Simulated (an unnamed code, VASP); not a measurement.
# CuCl (Nantokite): VASP beside the unnamed code, part 2 of 2

Aim: how closely do two programs agree when they are given the same cell, functional and k mesh? The cell is taken from a series of runs on this material, whose earlier steps may have relaxed, scaled, displaced or heated it; both programs get it as it stands.

VASP 6.6.1 and the unnamed code.

So far: Starting point; VASP: relaxation of cell and atoms, LDA.

## 3. The unnamed code: relaxation of cell and atoms, LDA

Level of this step: the unnamed code beside VASP: Kohn-Sham DFT, plane waves, LDA (unnamed code).

The unnamed code runs on its default PAW (the set named soft_2) files.

The same cell, functional (in two slightly different forms), mesh and smearing now go to the unnamed code.

File input.yaml:

```yaml
crystal:
  lattice:
    - [0.0, 2.6154721228, 2.6154721228]
    - [2.6154721228, 0.0, 2.6154721228]
    - [2.6154721228, 2.6154721228, 0.0]
  atoms:
    - { symbol: Cu, position: [0.0, 0.0, 0.0] }
    - { symbol: Cl, position: [0.25, 0.25, 0.25] }
kpoints:
  mp_grid: { grid: [6, 6, 6] }
hamiltonian:
  xc: lda
scf:
  occupations: { method: gaussian, width: 0.02 }
output:
  forces: true
  stress: true
  eigenvalues: true
  write_density: true
  write_potential: true
  elf: true
  volumetric_format: npy
basis:
  ecutwfc: 260.0
relax:
  adjacent_minimum: "off"
  f_tol: 0.005
  max_steps: 80
  cell: { stress_tol: 0.05 }
```

The run is started by

```
> dft run input.yaml --threads 4 --pin off --max-ram 7168MiB --backend cpu --events-out ev --progress --plain --runs-dir out
```

Numbers of over 12 decimals in the logs are rounded to 6 here.

The log of the run:

```text
Warning: basis.ecutwfc = 260 eV is below the records' recommended 420 eV, and the density's cutoff is lower with it unless basis.ecutrho_ratio is high enough to keep the records' density cutoff: compare with a run at a higher cutoff
Engine: dft, aarch64-unknown-linux-gnu
Pseudopotentials: kind: paw
Pseudopotential: Cu, paw, valence charge 19, recommended cutoff 420 eV (normal), Cu.paw
Pseudopotential: Cl, paw, valence charge 7, recommended cutoff 420 eV (normal), Cl.paw
Functional definition: SPW92
  exchange = slater_x
  correlation = pw_c
Crystal: 2 atoms, lattice volume = 35.783 Å³
Basis set: ecut = 260 eV, 331 PW (Γ)
Bands: 17, of which v1, the nominal top of the filled ones, is band 13 counted from 1 (12 counted from 0)
Symmetry: 24 space group operations
Space group: F-43m (ITA 216), of the structure as read, at distance tolerance 3.3e-5 Å
k-points: 16 of 216 (time reversal used)
Non-local potential: Cu, projectors of the file, l = 0: 3, l = 1: 2, l = 2: 3, l = 3: 1
Non-local potential: Cl, projectors of the file, l = 0: 2, l = 1: 2, l = 2: 2
PAW form: soft (Blöchl's): semilocal exchange-correlation on the pseudo side does not see the compensation charge
PAW frozen core: Cu, regenerated for the run's functional, and the local potential with it (the file was generated under x = pbe(κ = 0.804, μ = 0.219515), c = pbe(β = 0.066725))
PAW frozen core: Cl, regenerated for the run's functional, and the local potential with it (the file was generated under x = pbe(κ = 0.804, μ = 0.219515), c = pbe(β = 0.066725))
PAW one-centre angular grid: Cu, 590 points (default); XC on 64 Gauss nodes
PAW one-centre angular grid: Cl, 110 points (default); XC on 64 Gauss nodes
Initial density: superposition of atomic densities (neutral atoms: chi_scale 0, normalization atom), corrected by the library's trained network
Initial wavefunctions: pseudopotential atomic-orbital guess
Functional: x = slater, c = lda
SCF iter   1: F=—  HF=-7599.201705 eV  |F-HF|=—  |Δ(HF+E_count)|=         —  Δρ=3.43e-2  dr2=1.82e-1  ethr=1.77e-3  ⟨swp⟩=5.9  Hψ=1346  notcnv=0
preconditioner: auto → none  [insulator: Δε(μ)=0.312 eV  Ē_g=10.730 eV  σ=0.020 eV  W_gap=1.00  n_scr=14 (ndim 8)  ℏωp=26.3 eV  f_vac=0.109  D(μ)=0.00/eV (n_scr^D=0)  ε∞_Penn≈7.0]
SCF iter   2: F=—  HF=-7599.184155 eV  |F-HF|=—  |Δ(HF+E_count)|=   1.75e-2  Δρ=6.88e-2  dr2=1.06e0  ethr=7.01e-4  ⟨swp⟩=2.0  Hψ=672  notcnv=0
SCF iter   3: F=—  HF=-7598.974395 eV  |F-HF|=—  |Δ(HF+E_count)|=   2.10e-1  Δρ=3.93e-3  dr2=3.45e-3  ethr=7.01e-4  ⟨swp⟩=2.0  Hψ=659  notcnv=0
SCF iter   4: F=—  HF=-7598.963362 eV  |F-HF|=—  |Δ(HF+E_count)|=   1.10e-2  Δρ=1.99e-3  dr2=1.31e-3  ethr=1.33e-5  ⟨swp⟩=2.0  Hψ=664  notcnv=0
SCF iter   5: F=—  HF=-7598.963034 eV  |F-HF|=—  |Δ(HF+E_count)|=   3.28e-4  Δρ=4.21e-4  dr2=6.58e-5  ethr=5.03e-6  ⟨swp⟩=2.0  Hψ=474  notcnv=0
SCF iter   6: F=—  HF=-7598.963015 eV  |F-HF|=—  |Δ(HF+E_count)|=   1.94e-5  Δρ=3.44e-4  dr2=2.87e-5  ethr=2.53e-7  ⟨swp⟩=2.0  Hψ=401  notcnv=0
SCF iter   7: F=—  HF=-7598.963009 eV  |F-HF|=—  |Δ(HF+E_count)|=   5.63e-6  Δρ=3.55e-5  dr2=2.87e-7  ethr=1.10e-7  ⟨swp⟩=2.0  Hψ=348  notcnv=0
SCF iter   8: F=-7598.963009 eV  HF=-7598.963009 eV  |F-HF|=4.11e-9  |Δ(HF+E_count)|=   5.89e-8  Δρ=4.55e-6  dr2=4.78e-9  ethr=3.85e-10  ⟨swp⟩=7.9  Hψ=1627  notcnv=0
SCF 1 converged in 8 iterations: F = -7598.963009 eV  dr2 = 4.78e-9
  greatest PAW one-centre occupation: 1.003 electrons in one spin orbital (limit 2), on the Cu atom at site 0 (counted from 0), in its partial waves of l = 1
relax step   1: F+E_penalty+E_count = -7598.96300925 eV  Δ(F+E_penalty+E_count) = +0.000e0 eV  max|allowed force component| = 2.313e-17 eV/Å  Δτ_max = 0.0000 Å  P = +0.008 GPa  Ω = 35.783 Å³  (8 SCF iters, dr2 threshold 1.00e-7 eV, accepted)
Initial density: handed on by an earlier stage of this run
Initial wavefunctions: pseudopotential atomic-orbital guess (no wavefunctions were taken with the density)
iter 1 solved again at ethr=2.42e-7 eV; its pass at ethr=3.10e-3 eV (dr2=6.28e-5 eV) is discarded
SCF iter   1: F=—  HF=-7598.963024 eV  |F-HF|=—  |Δ(HF+E_count)|=         —  Δρ=4.92e-6  dr2=5.43e-9  ethr=2.42e-7  ⟨swp⟩=3.1  Hψ=2051  notcnv=0
eigensolver tolerance schedule: the retry pair's looser diagonalisation over-reported the residual by 11567.91 of it (diagonalisation noise at 9.14 of the residual, at the tolerance the schedule requests for it); recorded, not acted on — ethr = c·dr2/N_el stays at c = 1.0e-1
preconditioner: auto → none  [insulator: Δε(μ)=0.851 eV  Ē_g=11.027 eV  σ=0.020 eV  W_gap=1.00  n_scr=14 (ndim 8)  ℏωp=26.3 eV  f_vac=0.100  D(μ)=0.00/eV (n_scr^D=0)  ε∞_Penn≈6.7]
SCF iter   2: F=—  HF=-7598.963009 eV  |F-HF|=—  |Δ(HF+E_count)|=   1.45e-5  Δρ=5.51e-6  dr2=6.57e-9  ethr=2.09e-11  ⟨swp⟩=2.5  Hψ=502  notcnv=0
SCF iter   3: F=—  HF=-7598.963009 eV  |F-HF|=—  |Δ(HF+E_count)|=   1.82e-9  Δρ=4.76e-7  dr2=5.62e-11  ethr=2.09e-11  ⟨swp⟩=2.0  Hψ=352  notcnv=0
SCF iter   4: F=-7598.963009 eV  HF=-7598.963009 eV  |F-HF|=1.46e-11  |Δ(HF+E_count)|=  8.19e-12  Δρ=2.27e-7  dr2=1.27e-11  ethr=1.00e-12  ⟨swp⟩=5.0  Hψ=1078  notcnv=0
SCF 2 converged in 4 iterations: F = -7598.963009 eV  dr2 = 1.27e-11
relax step   2: F+E_penalty+E_count = -7598.96300926 eV  Δ(F+E_penalty+E_count) = -3.163e-9 eV  max|allowed force component| = 2.776e-17 eV/Å  Δτ_max = 0.0000 Å  P = +0.007 GPa  Ω = 35.783 Å³  stress off target by 7.39e-3 GPa  SCF on the basis re-selected at this cell (its energy is not comparable with the rows above)  (4 SCF iters)
basis re-selected at this cell: Δ(F+E_penalty+E_count) = -3.163e-9 eV, ΔP = -0.000 GPa vs the last step (what re-selecting the basis moved, of the pressure what is left beyond the Pulay correction that the steps carried, after the strain that the cell walked since its last selection, with what the two solves' SCF thresholds leave and, on support functions, any second-order correction that the steps lacked; it is no m [...]
SCF converged after 4 iterations
Free energy (F): -7598.963009 eV
Harris-Foulkes:  -7598.963009 eV  (|F-HF|=1.46e-11)
Internal energy: -7598.963009 eV  (E = F + TS)
E sigma→0 (E₀):  -7598.963009 eV
Fermi energy:    8.558875 eV
--- Per-component energies (eV) ---
  E_band       = -505.768825
  E_kinetic    = 465.525727
  E_local      = -5731.400589  (includes V_loc(G=0)·N_el)
  E_nonlocal   = 472.960209
  E_hartree    = 2528.657749
  E_xc         = -192.601808
  E_vxc        = -233.906405  (∫ρ·V_xc dr)
  E_paw        = -2261.796159  (= ΣΔE_a)
  E_vpaw       = -536.249580  (= ΣTr[D̂ρ^β])
  E_aug_tail   = -0.013438  (compensation charges beyond the density's cutoff)
  E_ewald      = -2880.934852
  E_core_change = 0.640152  (= ΣΔE_core)
  E_smearing   = -0.000000  (= −TS)
  E_closure    = 0.000000  (closes the sum)
  Σ components = -7598.963009   (vs F -7598.963009, Δ=0.00e0)
--- Forces (eV/Å), atoms counted from 1 ---
  atom   1  Cu    -0.00000000     0.00000000     0.00000000
  atom   2  Cl    -0.00000000     0.00000000    -0.00000000
  max |Σ_I F_I| component: 2.04e-16 eV/Å
--- Stress (GPa, compression-positive) ---
        0.007395      -0.000000      -0.000000
       -0.000000       0.007395       0.000000
       -0.000000       0.000000       0.007395
  P = ⅓ Tr σ = 0.0074 GPa (0.074 kbar)
--- Band table (eV; the first three rows and the last of 16) ---
  k-point 0: bands = [... 9 lower, 6.1594, 8.1330, 8.1330, 8.1330, 8.9842, 14.9640, 14.9640, 14.9640]
  k-point 1: bands = [... 9 lower, 6.1622, 7.4392, 7.9590, 7.9590, 10.0769, 14.5030, 15.3248, 15.3248]
  k-point 2: bands = [... 9 lower, 6.1535, 6.6580, 7.5949, 7.5949, 11.1424, 14.7238, 15.5335, 15.5335]
  k-point 15: bands = [... 9 lower, 6.0853, 6.3528, 6.6141, 6.9685, 12.6735, 13.6503, 16.4655, 16.8852]
--- Relaxed structure (1 steps of the walk, 1 accepted, 1 SCFs on fresh bases) ---
  F+E_penalty+E_count = -7598.96300926 eV   max|allowed force component| = 2.776e-17 eV/Å   (the final SCF, on the basis selected at the relaxed cell)
  cell:  # Å, volume = 35.7833 Å³
    - [0.0, 2.6154721228, 2.6154721228]
    - [2.6154721228, 0.0, 2.6154721228]
    - [2.6154721228, 2.6154721228, 0.0]
  atoms:
    - { symbol: Cu, position: [0.0, 0.0, 0.0] }
    - { symbol: Cl, position: [0.25, 0.25, 0.25] }
```

Wall time 1 s (4 threads of Arm Neoverse N1, shared host); peak memory 0.28 GiB.

## 4. Differences

Known differences besides the potentials themselves: the data sets hold 26 valence electrons in the unnamed code (on its default PAW (the set named soft_2) files) and 18 in VASP; the cutoff is 260 eV in the unnamed code and 600 eV in VASP; VASP's log shows a relativistic correction to its local exchange, the unnamed code's none; the unnamed code adds a Pulay correction to the stress that steers its cell, VASP none; the unnamed code's log warns that its cutoff lies below the recommended one. Total energies have different zeros and are not compared.

The two programs side by side:

| quantity | unnamed code | VASP | difference |
| --- | --- | --- | --- |
| volume (Å³) | 35.78 | 35.45 | +0.95 % |
| edge a after relaxation, in the typed setting (Å) | 3.699 | 3.687 | +0.31 % |

## 5. Results

| Quantity | Value |
| --- | --- |
| difference in volume (relaxation of cell and atoms, LDA) | 0.95 % |

What this shows: The difference in volume is 0.95 % (relaxation of cell and atoms, LDA), within the 1.2 % picked in this series as the mark of a large difference, as far as the stopping tolerances let one tell. The data sets hold unlike numbers of valence electrons (26 in the unnamed code and 18 in VASP), so part of the differences may come from the potentials. 1 further pair of this series is not shown here. Such differences can come from data sets, numerical settings and the points named under the comparisons, not from the functional's error against experiment.

[Lines on the potential files, build, host, timing and source positions are cut from VASP's logs without a mark.]

[Logs are printed without paths, hosts, clocks, repeated set-up lines and the standing remarks that a program may print on its own settings, such as how far it seeks lower states.]

[Hosts, paths, dates, database ids (printed as entryN), source tags and the programs' standing remarks are cut or masked in the printed files.]

[VASP runs that did not converge can be left out without a line of their own.]
